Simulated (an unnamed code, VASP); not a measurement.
# SiNi: VASP beside the unnamed code

One calculation is typed for both programs; each brings its own data sets. How far apart do they land? The two relaxations start from unlike cells of this crystal (the structure described is the unnamed code's start), so only their ends are compared.

Program: the unnamed code. Level of theory: plane waves, with VASP 6.6.1 beside it; PBE. Results are calculated unless marked as measured.

### Step 1. The structure

The structure is cubic, space group P2_13 (No. 198). The conventional cell has a = 4.504 Å, b = 4.504 Å, c = 4.504 Å, α = 90.00°, β = 90.00°, γ = 90.00°. Nearest to Si lie 7 Ni at 2.36 to 2.44 Å. Nearest to Ni lie 7 Si at 2.36 to 2.44 Å. Farther neighbours are not listed.

Structure file:

```xyz
8
Lattice="4.5037 0.0000 0.0000 0.0000 4.5037 0.0000 0.0000 0.0000 4.5037" Properties=species:S:1:pos:R:3 pbc="T T T"
Si    2.9417    0.6898    1.5620
Si    0.6898    1.5620    2.9417
Si    1.5620    2.9417    0.6898
Si    3.8139    3.8139    3.8139
Ni    1.5785    3.8304    2.9252
Ni    3.8304    2.9252    1.5785
Ni    2.9252    1.5785    3.8304
Ni    0.6733    0.6733    0.6733
```

### Step 2. VASP: relaxation of cell and atoms, PBE

The relaxed volume is the usual yardstick between codes: in a stiff, nearly cubic crystal its relative difference is about their pressure difference at one cell divided by the bulk modulus.

Lines of VASP's logs that name or quote its potential files are left out.

INCAR

```
SYSTEM = SiNi
PREC = Accurate
ENCUT = 600
EDIFF = 1E-07
NELM = 120
ISMEAR = 1
SIGMA = 0.25
LREAL = .FALSE.
ALGO = Normal
GGA = PE
NBANDS = 36
LASPH = .TRUE.
LORBIT = 11
LWAVE = .FALSE.
LCHARG = .FALSE.
ISIF = 3
IBRION = 2
NSW = 80
EDIFFG = -0.005
GGA_COMPAT = .FALSE.
NELMIN = 4
KPAR = 2
```

POSCAR

```
SiNi
1.0
    4.5190693520      0.0000000000      0.0000000000
    0.0000000000      4.5190693520      0.0000000000
    0.0000000000      0.0000000000      4.5190693520
Si Ni
4 4
Direct
    0.6535931514      0.1535931514      0.3464068486
    0.1535931514      0.3464068486      0.6535931514
    0.3464068486      0.6535931514      0.1535931514
    0.8464068486      0.8464068486      0.8464068486
    0.3513378007      0.8513378007      0.6486621993
    0.8513378007      0.6486621993      0.3513378007
    0.6486621993      0.3513378007      0.8513378007
    0.1486621993      0.1486621993      0.1486621993
```

KPOINTS

```
Automatic mesh
0
Gamma
12 12 12
0 0 0
```

The projector-augmented-wave data sets are Si and Ni (PBE family, release 64).

Command:

```
mpirun -np 2 vasp_std
```

Numbers of over 12 decimals in the logs are rounded to 6 here.

What it wrote:

```text
[banner, memory and clock lines left out]
running    2 mpi-ranks, on    1 nodes
 distrk:  each k-point on    1 cores,    2 groups
 distr:  one band on    1 cores,    1 groups

 POSCAR found type information on POSCAR SiNi
 POSCAR found :  2 types and       8 ions
 LDA part: xc-table for (Slater+PW92), standard interpolation
 POSCAR, INCAR and KPOINTS ok, starting setup
 FFT: planning ... GRIDC
 FFT: planning ... GRID_SOFT
 FFT: planning ... GRID
 WAVECAR not read
 entering main loop
       N       E                     dE             d eps       ncg     rms          rms(c)
DAV:   1     0.390810324438E+03    0.39081E+03   -0.26756E+04  8568   0.206E+03
DAV:   2    -0.191530632142E+02   -0.40996E+03   -0.39702E+03  8568   0.407E+02
DAV:   3    -0.513032674640E+02   -0.32150E+02   -0.30941E+02  9260   0.135E+02
DAV:   4    -0.526096187666E+02   -0.13064E+01   -0.12907E+01 10708   0.241E+01
DAV:   5    -0.526517431816E+02   -0.42124E-01   -0.42091E-01 10548   0.422E+00    0.262E+01
DAV:   6    -0.589683020573E+02   -0.63166E+01   -0.12625E+02 10264   0.155E+02    0.322E+01
DAV:   7    -0.466904309144E+02    0.12278E+02   -0.40378E+01  9988   0.103E+02    0.601E+00
DAV:   8    -0.469471153728E+02   -0.25668E+00   -0.55499E+00 12924   0.158E+01    0.369E+00
DAV:   9    -0.468276768456E+02    0.11944E+00   -0.44627E-01 10564   0.918E+00    0.743E-01
DAV:  10    -0.468268057443E+02    0.87110E-03   -0.23831E-02  9472   0.114E+00    0.346E-01
DAV:  11    -0.468259489171E+02    0.85683E-03   -0.32502E-03 14500   0.675E-01    0.893E-02
DAV:  12    -0.468258910399E+02    0.57877E-04   -0.36691E-04 10360   0.150E-01    0.574E-02
DAV:  13    -0.468258480332E+02    0.43007E-04   -0.12013E-04 13204   0.139E-01    0.209E-02
DAV:  14    -0.468258491501E+02   -0.11170E-05   -0.20282E-05 10536   0.412E-02    0.836E-03
DAV:  15    -0.468258489308E+02    0.21928E-06   -0.56804E-07  9152   0.765E-03    0.332E-03
DAV:  16    -0.468258491205E+02   -0.18969E-06   -0.13021E-07  5132   0.514E-03    0.968E-04
DAV:  17    -0.468258492436E+02   -0.12304E-06   -0.12546E-07  5080   0.200E-03    0.674E-04
DAV:  18    -0.468258492038E+02    0.39766E-07   -0.19605E-08  4876   0.120E-03
   1 F= -.46825849E+02 E0= -.46827196E+02  d E =-.468258E+02
 curvature:   0.00 expect dE= 0.000E+00 dE for cont linesearch  0.000E+00
 trial: gam= 0.00000 g(F)=  0.933E-06 g(S)=  0.307E-04 ort = 0.000E+00 (trialstep = 0.100E+01)
 search vector abs. value=  0.316E-04
 bond charge predicted
       N       E                     dE             d eps       ncg     rms          rms(c)
DAV:   1    -0.468263763973E+02   -0.52715E-03   -0.56536E-03  9176   0.977E-01    0.208E-01
DAV:   2    -0.468267885207E+02   -0.41212E-03   -0.88753E-03  9432   0.141E+00    0.237E-01
DAV:   3    -0.468258642305E+02    0.92429E-03   -0.32900E-03  9336   0.897E-01    0.324E-02
DAV:   4    -0.468258644915E+02   -0.26092E-06   -0.17729E-04  8948   0.648E-02    0.195E-02
DAV:   5    -0.468258577215E+02    0.67700E-05   -0.12944E-05 11264   0.484E-02    0.747E-03
DAV:   6    -0.468258572374E+02    0.48403E-06   -0.19667E-06 12984   0.958E-03    0.375E-03
DAV:   7    -0.468258569849E+02    0.25253E-06   -0.43322E-07  6952   0.898E-03    0.593E-04
DAV:   8    -0.468258569199E+02    0.64962E-07   -0.18690E-07  6124   0.350E-03
   2 F= -.46825857E+02 E0= -.46827193E+02  d E =-.771612E-05
 trial-energy change:   -0.000008  1 .order   -0.000002   -0.000032    0.000027
 step:   0.6629(harm=  0.5417)  dis= 0.00003  next Energy=   -46.825861 (dE=-0.120E-04)
 reached required accuracy - stopping structural energy minimisation
```

From OUTCAR (step 2):

```text
ion  position               nearest neighbor table
   1  0.654  0.154  0.346-   5 2.37   6 2.41   7 2.41   8 2.41   6 2.45   8 2.45   7 2.45   2 2.79
                             4 2.79   3 2.79   3 2.79   2 2.79   4 2.79
   2  0.154  0.346  0.654-   6 2.37   5 2.41   7 2.41   8 2.41   5 2.45   7 2.45   8 2.45   1 2.79
                             3 2.79   3 2.79   4 2.79   1 2.79   4 2.79
   3  0.346  0.654  0.154-   7 2.37   6 2.41   5 2.41   8 2.41   6 2.45   8 2.45   5 2.45   1 2.79
                             2 2.79   2 2.79   1 2.79   4 2.79   4 2.79
   4  0.846  0.846  0.846-   8 2.37   6 2.41   7 2.41   5 2.41   5 2.45   7 2.45   6 2.45   2 2.79
                             3 2.79   1 2.79   1 2.79   2 2.79   3 2.79
   5  0.351  0.851  0.649-   1 2.37   2 2.41   3 2.41   4 2.41   2 2.45   4 2.45   3 2.45   8 2.78
                             8 2.78   6 2.78   7 2.78   7 2.78   6 2.78
   6  0.851  0.649  0.351-   2 2.37   1 2.41   3 2.41   4 2.41   1 2.45   3 2.45   4 2.45   8 2.78
                             5 2.78   7 2.78   8 2.78   7 2.78   5 2.78
   7  0.649  0.351  0.851-   3 2.37   2 2.41   1 2.41   4 2.41   2 2.45   4 2.45   1 2.45   8 2.78
                             5 2.78   6 2.78   6 2.78   5 2.78   8 2.78
   8  0.149  0.149  0.149-   4 2.37   2 2.41   3 2.41   1 2.41   1 2.45   3 2.45   2 2.45   5 2.78
                             6 2.78   7 2.78   5 2.78   6 2.78   7 2.78

  LATTYP: Found a simple cubic cell.
 ALAT       =     4.5190693520

 Subroutine GETGRP returns: Found 12 space group operations
 (whereof  3 operations were pure point group operations)

The static configuration has the point symmetry C_3 .
 The point group associated with its full space group is T   .

 Found    119 irreducible k-points:

   k-points           NKPTS =    119   k-points in BZ     NKDIM =    119   number of bands    NBANDS=     36

   dimension x,y,z NGX =    36 NGY =   36 NGZ =   36
   dimension x,y,z NGXF=    72 NGYF=   72 NGZF=   72

   ENCUT  =  600.0 eV  44.10 Ry    6.64 a.u.   9.03  9.03  9.03*2*pi/ulx,y,z

   NELECT =      56.0000    total number of electrons

 k-points in reciprocal lattice and weights: Automatic mesh
   0.00000000  0.00000000  0.00000000       0.001
   0.08333333  0.00000000  0.00000000       0.003
   0.16666667  0.00000000  0.00000000       0.003
   0.25000000  0.00000000  0.00000000       0.003
   0.33333333  0.00000000  0.00000000       0.003
   0.41666667  0.00000000  0.00000000       0.003
   0.50000000  0.00000000  0.00000000       0.002
   0.08333333  0.08333333  0.00000000       0.007
   0.16666667  0.08333333  0.00000000       0.007
[...]
0.50000000  0.50000000  0.41666667       0.003
   0.50000000  0.50000000  0.50000000       0.001

 average (electrostatic) potential at core
       1 -78.7724       2 -78.7724       3 -78.7724       4 -78.7724       5 -80.5762
       6 -80.5762       7 -80.5762       8 -80.5762

 E-fermi :  11.7480

 k-point     1 :       0.0000    0.0000    0.0000
  band No.  band energies     occupation
    ...
     23       9.5734      2.00000
     24       9.5734      2.00000
     25      10.1948      2.00000
     26      10.1948      2.00000
     27      10.1948      2.00000
     28      12.7183     -0.00000
     29      12.7183     -0.00000
     30      12.7183     -0.00000
     31      13.1530     -0.00000
     32      13.1530     -0.00000
    ...

 k-point     2 :       0.0833    0.0000    0.0000
  band No.  band energies     occupation
    ...
     23       9.5776      2.00000
     24       9.5979      2.00000
     25      10.0906      2.00000
     26      10.1778      2.00000
     27      10.3695      2.00000
     28      12.3265     -0.00510
     29      12.4921     -0.00021
     30      12.8451     -0.00000
     31      12.8644     -0.00000
     32      13.3264     -0.00000
    ...

 k-point     3 :       0.1667    0.0000    0.0000
  band No.  band energies     occupation
    ...
     23       9.5897      2.00000
     24       9.6788      2.00000
     25      10.0303      2.00000
     26      10.1275      2.00000
     27      10.6832      2.00000
     28      11.9836     -0.03617
     29      12.1505     -0.04519
     30      12.4024     -0.00135
     31      12.6295     -0.00001
     32      13.5652     -0.00000
    ...

  Total        0.0366420      0.0366420      0.0366420     -0.0000000     -0.0000000     -0.0000000
  in kB        0.6366002      0.6366002      0.6366002     -0.0000000     -0.0000000     -0.0000000
  external PRESSURE =       0.6366002 kB  Pullay stress =       0.0000000 kB

  energy-cutoff  :      600.00
  volume of cell :       92.22
      direct lattice vectors                 reciprocal lattice vectors
     4.517946444  0.000000000  0.000000000     0.221339498  0.000000000  0.000000000
    -0.000000000  4.517946444  0.000000000     0.000000000  0.221339498  0.000000000
     0.000000000  0.000000000  4.517946444     0.000000000  0.000000000  0.221339498

 POSITION                                       TOTAL-FORCE (eV/Angst)
 -----------------------------------------------------------------------------------
      2.95286      0.69388      1.56509        -0.000682     -0.000682      0.000682
      0.69388      1.56509      2.95286        -0.000682      0.000682     -0.000682
      1.56509      2.95286      0.69388         0.000682     -0.000682     -0.000682
      3.82406      3.82406      3.82406         0.000682      0.000682      0.000682
      1.58737      3.84634      2.93058         0.000364      0.000364     -0.000364
      3.84634      2.93058      1.58737         0.000364     -0.000364      0.000364
      2.93058      1.58737      3.84634        -0.000364      0.000364      0.000364
      0.67160      0.67160      0.67160        -0.000364     -0.000364     -0.000364
 -----------------------------------------------------------------------------------
    total drift:                                0.000000      0.000000     -0.000000

  FREE ENERGIE OF THE ION-ELECTRON SYSTEM (eV)
  ---------------------------------------------------
  free  energy   TOTEN  =       -46.8258569199 eV

  energy  without entropy=      -46.8298652475  energy(sigma->0) =      -46.82719303

 reached required accuracy - stopping structural energy minimisation

 total charge
# of ion       s       p       d       tot
------------------------------------------
    1        0.741   0.838   0.000   1.579
    2        0.741   0.838   0.000   1.579
    3        0.741   0.838   0.000   1.579
    4        0.741   0.838   0.000   1.579
    5        0.449   0.591   8.488   9.528
    6        0.449   0.591   8.488   9.528
    7        0.449   0.591   8.488   9.528
    8        0.449   0.591   8.488   9.528
--------------------------------------------------
tot          4.760   5.718  33.951  44.428

[... 3 further parts left out ...]
```

This run has no spin polarisation, so a moment on Ni, if there is one, isn't seen. The run keeps the 12 symmetry operations of its start, so it cannot find a distortion of lower symmetry.

[end of part 1 of 2]

[Lines on the potential files, build, host, timing and source positions are cut from VASP's logs without a mark.]

[Logs are printed without paths, hosts, clocks, repeated set-up lines and the standing remarks that a program may print on its own settings, such as how far it seeks lower states.]

[Hosts, paths, dates, database ids (printed as entryN), source tags and the programs' standing remarks are cut or masked in the printed files.]

[VASP runs that did not converge can be left out without a line of their own.]
